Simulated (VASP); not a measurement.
# Li (Fm-3m) in VASP: a series of runs

Runs on Li. Level: PBE. Tasks: single point.

All numbers are computed with VASP 6.6.1; they aren't measurements. Logs are shortened: lines on timing, memory, paths and dates and some standing lists are left out, and cuts for length are marked.

### 1 The crystal as given

The structure is cubic, space group Fm-3m (No. 225). Conventional cell: a = 4.276 Å, b = 4.276 Å, c = 4.276 Å, α = 90.00°, β = 90.00°, γ = 90.00°. Li (site symmetry m-3m) has 12 Li at 3.02 Å as nearest neighbours.

This isn't the form of Li at room conditions, which is bcc.

### 2 Single point, PBE

File INCAR:

```
SYSTEM = Li
ALGO = Fast ; EDIFF = 1E-7
ENCUT = 520 ; GGA = PE
ISIF = 2 ; ISMEAR = 0
LASPH = .TRUE. ; LCHARG = .TRUE.
LELF = .TRUE. ; LREAL = .FALSE.
LVHAR = .TRUE. ; LWAVE = .FALSE.
NBANDS = 8 ; NELM = 60
PREC = Accurate ; SIGMA = 0.1
```

File KPOINTS:

```
k-points
0
G
  16 16 16
  0 0 0
```

File POSCAR:

```
Li
1.0
    0.0000000000      2.1380340284      2.1380340284
    2.1380340284      0.0000000000      2.1380340284
    2.1380340284      2.1380340284      0.0000000000
Li
1
Direct
    0.0000000000      0.0000000000      0.0000000000
```

Potentials or basis: VASP PAW PBE potentials, release 64 (Li_sv).

On the command line:

```sh
cat potpaw_PBE.64/Li_sv/POTCAR > POTCAR
mpirun -np 1 vasp_std > vasp.out
```

OUTCAR:

```text
SYSTEM = Li
   EDIFF = 1E-7
   ENCUT = 520
   GGA = PE
   ISIF = 2
   ISMEAR = 0
   LASPH = .TRUE.
   LREAL = .FALSE.
   NELM = 60
   PREC = Accurate

 ion  position               nearest neighbor table
   1  0.000  0.000  0.000-

  LATTYP: Found a face centered cubic cell.
 ALAT       =     4.2760680568

  Lattice vectors:

 A1 = (   0.0000000000,   2.1380340284,   2.1380340284)
 A2 = (   2.1380340284,   0.0000000000,   2.1380340284)
 A3 = (   2.1380340284,   2.1380340284,   0.0000000000)

Analysis of symmetry for initial positions (statically):
=====================================================================
 Subroutine PRICEL returns:
 Original cell was already a primitive cell.

 Routine SETGRP: Setting up the symmetry group for a
 face centered cubic supercell.

 Subroutine GETGRP returns: Found 48 space group operations
 (whereof 48 operations were pure point group operations)
 out of a pool of 48 trial point group operations.

The static configuration has the point symmetry O_h .

Analysis of symmetry for dynamics (positions and initial velocities):
=====================================================================
 Subroutine PRICEL returns:
 Original cell was already a primitive cell.

 Routine SETGRP: Setting up the symmetry group for a
 face centered cubic supercell.

 Subroutine GETGRP returns: Found 48 space group operations
 (whereof 48 operations were pure point group operations)
 out of a pool of 48 trial point group operations.

The dynamic configuration has the point symmetry O_h .

 Subroutine INISYM returns: Found 48 space group operations
 (whereof 48 operations are pure point group operations),
 and found     1 'primitive' translations

----------------------------------------------------------------------------------------

                                     Primitive cell

  volume of cell :      19.5467

  direct lattice vectors                    reciprocal lattice vectors
     0.000000000  2.138034028  2.138034028    -0.233859702  0.233859702  0.233859702
     2.138034028  0.000000000  2.138034028     0.233859702 -0.233859702  0.233859702
     2.138034028  2.138034028  0.000000000     0.233859702  0.233859702 -0.233859702

  length of vectors
     3.023636720  3.023636720  3.023636720     0.405056885  0.405056885  0.405056885

  position of ions in fractional coordinates (direct lattice)
     0.000000000  0.000000000  0.000000000

  ion indices of the primitive-cell ions
   primitive index   ion index
                 1           1

----------------------------------------------------------------------------------------

 KPOINTS: k-points

Automatic generation of k-mesh.
 Grid dimensions read from file:
 generate k-points for:   16   16   16

 Generating k-lattice:

  Cartesian coordinates                     Fractional coordinates (reciprocal lattice)
    -0.014616231  0.014616231  0.014616231     0.062500000  0.000000000  0.000000000
     0.014616231 -0.014616231  0.014616231     0.000000000  0.062500000  0.000000000
     0.014616231  0.014616231 -0.014616231     0.000000000  0.000000000  0.062500000

  Length of vectors
     0.025316055  0.025316055  0.025316055

  Shift w.r.t. Gamma in fractional coordinates (k-lattice)
     0.000000000  0.000000000  0.000000000

 Subroutine IBZKPT returns following result:
 ===========================================

 Found    145 irreducible k-points:

 Following reciprocal coordinates:
            Coordinates               Weight
  0.000000  0.000000  0.000000      1.000000
  0.062500  0.000000  0.000000      8.000000
  0.125000  0.000000  0.000000      8.000000
  0.187500  0.000000  0.000000      8.000000
  0.250000  0.000000  0.000000      8.000000
  0.312500  0.000000  0.000000      8.000000
[... 16 lines left out ...]
 -0.125000  0.062500  0.000000     24.000000
 -0.062500  0.062500  0.000000     12.000000
 [... further k-points ...]
   k-points           NKPTS =    145   k-points in BZ     NKDIM =    145   number of bands    NBANDS=      8
   number of dos      NEDOS =    301   number of ions     NIONS =      1
   total plane-waves  NPLWV =  13824
   dimension x,y,z NGX =    24 NGY =   24 NGZ =   24
   dimension x,y,z NGXF=    48 NGYF=   48 NGZF=   48
   ions per type =               1
   NGX,Y,Z   is equivalent  to a cutoff of  13.20, 13.20, 13.20 a.u.
   NGXF,Y,Z  is equivalent  to a cutoff of  26.39, 26.39, 26.39 a.u.
 SYSTEM =  Li
   PREC   = accura    normal or accurate (medium, high low for compatibility)
   ISTART =      0    job   : 0-new  1-cont  2-samecut
   ICHARG =      2    charge: 1-file 2-atom 10-const
   ISPIN  =      1    spin polarized calculation?
   LNONCOLLINEAR =      F non collinear calculations
   LSORBIT =      F    spin-orbit coupling
   LASPH  =      T    aspherical Exc in radial PAW
   ENCUT  =  520.0 eV  38.22 Ry    6.18 a.u.   5.62  5.62  5.62*2*pi/ulx,y,z
   NELM   =     60;   NELMIN=  2; NELMDL= -5     # of ELM steps
   EDIFF  = 0.1E-06   stopping-criterion for ELM
   LREAL  =      F    real-space projection
   EDIFFG = 0.1E-05   stopping-criterion for IOM
   NSW    =      0    number of steps for IOM
   IBRION =     -1    ionic relax: 0-MD 1-quasi-New 2-CG
   NFREE  =      0    steps in history (QN), initial steepest desc. (CG)
   ISIF   =      2    stress and relaxation
   ISYM   =      2    0-nonsym 1-usesym 2-fastsym
   POTIM  = 0.5000    time-step for ionic-motion
   TEBEG  =    0.0;   TEEND  =   0.0 temperature during run
   PSTRESS=    0.0 pullay stress
   NELECT =       3.0000    total number of electrons
   NUPDOWN=      -1.0000    fix difference up-down
   EMIN   =  10.00;   EMAX   =-10.00  energy-range for DOS
   EFERMI =   0.00;   METHOD = LEGACY
   ISMEAR =     0;   SIGMA  =   0.10  broadening in eV -4-tet -1-fermi 0-gaus
   EFERMI_NEDOS =   21; number of points for ismear=-14 and -15
   IALGO  =     68    algorithm
   IMIX   =      4    mixing-type and parameters
     AMIX     =   0.40;   BMIX     =  1.00
     AMIX_MAG =   1.60;   BMIX_MAG =  1.00
  volume/ion in A,a.u.               =      19.55       131.91
  Fermi-wavevector in a.u.,A,eV,Ry     =   0.876511  1.656365 10.452966  0.768271
  Thomas-Fermi vector in A             =   1.996331
   LORBIT       =      0    0 simple, 1 ext, 2 COOP (PROOUT), +10 PAW based schemes
   GGA     = PE    functional components
   LHFCALC =     F    Hartree Fock is set to
   AEXX    =    0.0000 exact exchange contribution
   IVDW    =     0    specifies the selected vdW correction
   LEPSILON=     F    determine dielectric tensor
   LRPA    =     F    only Hartree local field effects (RPA)
 non-spin polarized calculation
 RMM-DIIS sequential band-by-band and
 Gauss-broadening in eV      SIGMA  =   0.10
  energy-cutoff  :      520.00
  volume of cell :       19.55
 maximum number of plane-waves:       544
   NGX = 11   NGY = 11   NGZ = 11

 number of electron       2.9999993 magnetization

 Free energy of the ion-electron system (eV)
  ---------------------------------------------------
  ext. energy  EPLUGINS =         0.00000000
  ---------------------------------------------------
  free energy    TOTEN  =        -1.90794932 eV

  energy without entropy =       -1.90574096  energy(sigma->0) =       -1.90684514

 E-fermi :   0.7047     XC(G=0):  -7.1334

 val. band max:        0.6956927497   @ k =   0.5000   0.0000   0.0000
 cond. band min:       0.7304500444   @ k =   0.5000   0.0625   0.0000
 fundamental gap:      0.0347572947
 Fermi energy:         0.7046740323

 k-point     1 :       0.0000    0.0000    0.0000
  band No.  band energies     occupation
      1     -45.7410      2.00000
      2      -2.8793      2.00000
      3      15.4525      0.00000
      4      15.4526      0.00000
      5      15.4526      0.00000
      6      19.3919      0.00000
      7      19.3919      0.00000
      8      19.3919      0.00000

 k-point     2 :       0.0625    0.0000    0.0000
  band No.  band energies     occupation
      1     -45.7402      2.00000
      2      -2.8086      2.00000
      3      14.6481      0.00000
      4      15.2843      0.00000
      5      15.2843      0.00000
      6      18.6998      0.00000
      7      19.6878      0.00000
      8      19.6878      0.00000

 k-point     3 :       0.1250    0.0000    0.0000
  band No.  band energies     occupation
      1     -45.7380      2.00000
      2      -2.5963      2.00000
      3      12.8532      0.00000
      4      14.9075      0.00000
      5      14.9076      0.00000
      6      18.6031      0.00000
      7      20.3475      0.00000
      8      20.3475      0.00000

 k-point     4 :       0.1875    0.0000    0.0000
  band No.  band energies     occupation
      1     -45.7346      2.00000
      2      -2.2430      2.00000
      3      10.8492      0.00000
      4      14.5045      0.00000
      5      14.5046      0.00000
      6      18.8580      0.00000
      7      20.5797      0.00000
      8      20.5798      0.00000

 k-point     5 :       0.2500    0.0000    0.0000
  band No.  band energies     occupation
      1     -45.7306      2.00000
      2      -1.7509      2.00000
      3       8.9095      0.00000
      4      14.1669      0.00000
      5      14.1670      0.00000
      6      19.0946      0.00000
      7      19.8675      0.00000
      8      19.8676      0.00000
[... 177 lines left out ...]
 k-point    22 :      -0.1875    0.0625    0.0000
  band No.  band energies     occupation
      1     -45.7327      2.00000
      2      -2.0301      2.00000
      3      10.2023      0.00000
      4      13.2314      0.00000
      5      15.0894      0.00000
      6      18.8003      0.00000
      7      19.8833      0.00000
      8      20.2201      0.00000

 k-point    23 :      -0.1250    0.0625    0.0000
  band No.  band energies     occupation
      1     -45.7363      2.00000
      2      -2.4309      2.00000
      3      12.1724      0.00000
      4      13.6365      0.00000
      5      15.4122      0.00000
      6      18.5294      0.00000
      7      20.0653      0.00000
      8      21.0675      0.00000

 k-point    24 :      -0.0625    0.0625    0.0000
  band No.  band energies     occupation
      1     -45.7389      2.00000
      2      -2.6906      2.00000
      3      13.9673      0.00000
      4      14.2217      0.00000
      5      15.5255      0.00000
      6      18.3779      0.00000
      7      19.6482      0.00000
      8      20.8451      0.00000

 [... further k-points ...]
[... 5 lines left out ...]
  --------------------------------------------------------------------------------------
  -------------------------------------------------------------------------------------
  Total        0.0519098      0.0519098      0.0519098      0.0000000     -0.0000000      0.0000000
  in kB        4.2548641      4.2548641      4.2548641      0.0000000     -0.0000000      0.0000000
  external PRESSURE =       4.2548641 kB  Pullay stress =       0.0000000 kB

 VOLUME and BASIS-vectors are now :
 -----------------------------------------------------------------------------
  energy-cutoff  :      520.00
  volume of cell :       19.55
      direct lattice vectors                 reciprocal lattice vectors
     0.000000000  2.138034028  2.138034028    -0.233859702  0.233859702  0.233859702
     2.138034028  0.000000000  2.138034028     0.233859702 -0.233859702  0.233859702
     2.138034028  2.138034028  0.000000000     0.233859702  0.233859702 -0.233859702

 POSITION                                       TOTAL-FORCE (eV/Angst)
 -----------------------------------------------------------------------------------
      0.00000      0.00000      0.00000         0.000000      0.000000     -0.000000
 -----------------------------------------------------------------------------------
    total drift:                                0.000000      0.000000     -0.000000

  FREE ENERGIE OF THE ION-ELECTRON SYSTEM (eV)
  ---------------------------------------------------
  free  energy   TOTEN  =        -1.9079493212 eV

  energy  without entropy=       -1.9057409588  energy(sigma->0) =       -1.90684514
```

Run time: 32 s. Hardware: 1 thread of Intel Xeon 8259CL, shared host; peak memory 0.14 GiB.

Results:

* Free energy: -1.9079 eV
* Band gap on the k mesh: none (metal or under the smearing width)

Caveat: the cutoff is under 1.25 times the usual one of these potentials, so pressure, stress and relaxed cells hold a basis-set (Pulay) error.

### 3 Single point, PBE

This run uses another cell than the first one, of 20.15 Å³/atom, 1.031 times its volume.

File INCAR:

```
SYSTEM = Li
  PREC = Accurate
  ENCUT = 520
  EDIFF = 1E-6
  ISMEAR = 0
  SIGMA = 0.1
  LREAL = .FALSE.
  LASPH = .TRUE.
  NELM = 80
  ALGO = Normal
  ISIF = 2
  LWAVE = .FALSE.
  LCHARG = .FALSE.
  GGA = PE
  NBANDS = 8
```

File KPOINTS:

```
regular mesh
0
G
  16 16 16
  0 0 0
```

File POSCAR:

```
Li
1.0
    0.0000000000      2.1598522090      2.1598522090
    2.1598522090      0.0000000000      2.1598522090
    2.1598522090      2.1598522090      0.0000000000
Li
1
Direct
    0.0000000000      0.0000000000      0.0000000000
```

Potentials or basis: VASP PAW PBE potentials, release 64 (Li_sv).

On the command line:

```sh
cat potpaw_PBE.64/Li_sv/POTCAR > POTCAR
mpirun -np 1 vasp_std > vasp.out
```

It took 19 s on 1 thread of Intel Xeon 8259CL, shared host; peak memory 0.14 GiB.

Results (log left out):

```yaml
Free_energy: -1.9091 eV
Band_gap_on_the_k_mesh: none (metal or under the smearing width)
```

Levels at points of the mesh, in eV from the Fermi level:
| k point | band 1 | band 2 | band 3 | band 4 | band 5 | band 6 |
| --- | --- | --- | --- | --- | --- | --- |
| (0.00, 0.00, 0.00) | -46.50 | -3.55 | 14.43 | 14.43 | 14.43 | 18.33 |
| (0.50, 0.00, 0.00) | -46.48 | 0.00 | 2.97 | 12.70 | 12.70 | 16.66 |
| (0.50, 0.50, 0.00) | -46.47 | 1.56 | 4.75 | 8.49 | 8.49 | 10.69 |

Caveat: the cutoff is under 1.25 times the usual one of these potentials, so pressure, stress and relaxed cells hold a basis-set (Pulay) error.

### 4 Single point, PBE

This run uses another cell than the first one, of 20.76 Å³/atom, 1.062 times its volume.

File INCAR:

```
SYSTEM = Li
PREC = Accurate ; ENCUT = 520
EDIFF = 1E-7 ; ISMEAR = 0
SIGMA = 0.1 ; LREAL = .False.
LASPH = .True. ; NELM = 100
ALGO = Normal ; ISIF = 2
LWAVE = .False. ; LCHARG = .False.
GGA = PE ; NBANDS = 8
```

File KPOINTS:

```
regular mesh
0
Gamma
  16 16 16
  0 0 0
```

File POSCAR:

```
Li
1.0
    0.0000000000      2.1812382752      2.1812382752
    2.1812382752      0.0000000000      2.1812382752
    2.1812382752      2.1812382752      0.0000000000
Li
1
Direct
    0.0000000000      0.0000000000      0.0000000000
```

On the command line:

```sh
cat potpaw_PBE.64/Li_sv/POTCAR > POTCAR
mpirun -np 1 vasp_std > vasp.out
```

It took 24 s on 1 thread of Intel Xeon 8259CL, shared host; peak memory 0.14 GiB.

Results (log left out):

```
Free energy            : -1.9086 eV
Band gap on the k mesh : none (metal or under the smearing width)
```

Levels at points of the mesh, in eV from the Fermi level:
```csv
k point,band 1,band 2,band 3,band 4,band 5,band 6,band 7
"(0.00, 0.00, 0.00)",-46.55,-3.51,14.13,14.13,14.13,17.98,17.98
"(0.50, 0.00, 0.00)",-46.53,0.02,2.87,12.44,12.44,16.36,16.36
"(0.50, 0.50, 0.00)",-46.52,1.53,4.65,8.32,8.32,10.50,15.07
```

Caveat: the cutoff is under 1.25 times the usual one of these potentials, so pressure, stress and relaxed cells hold a basis-set (Pulay) error.

(Continued in part 2 of 2.)
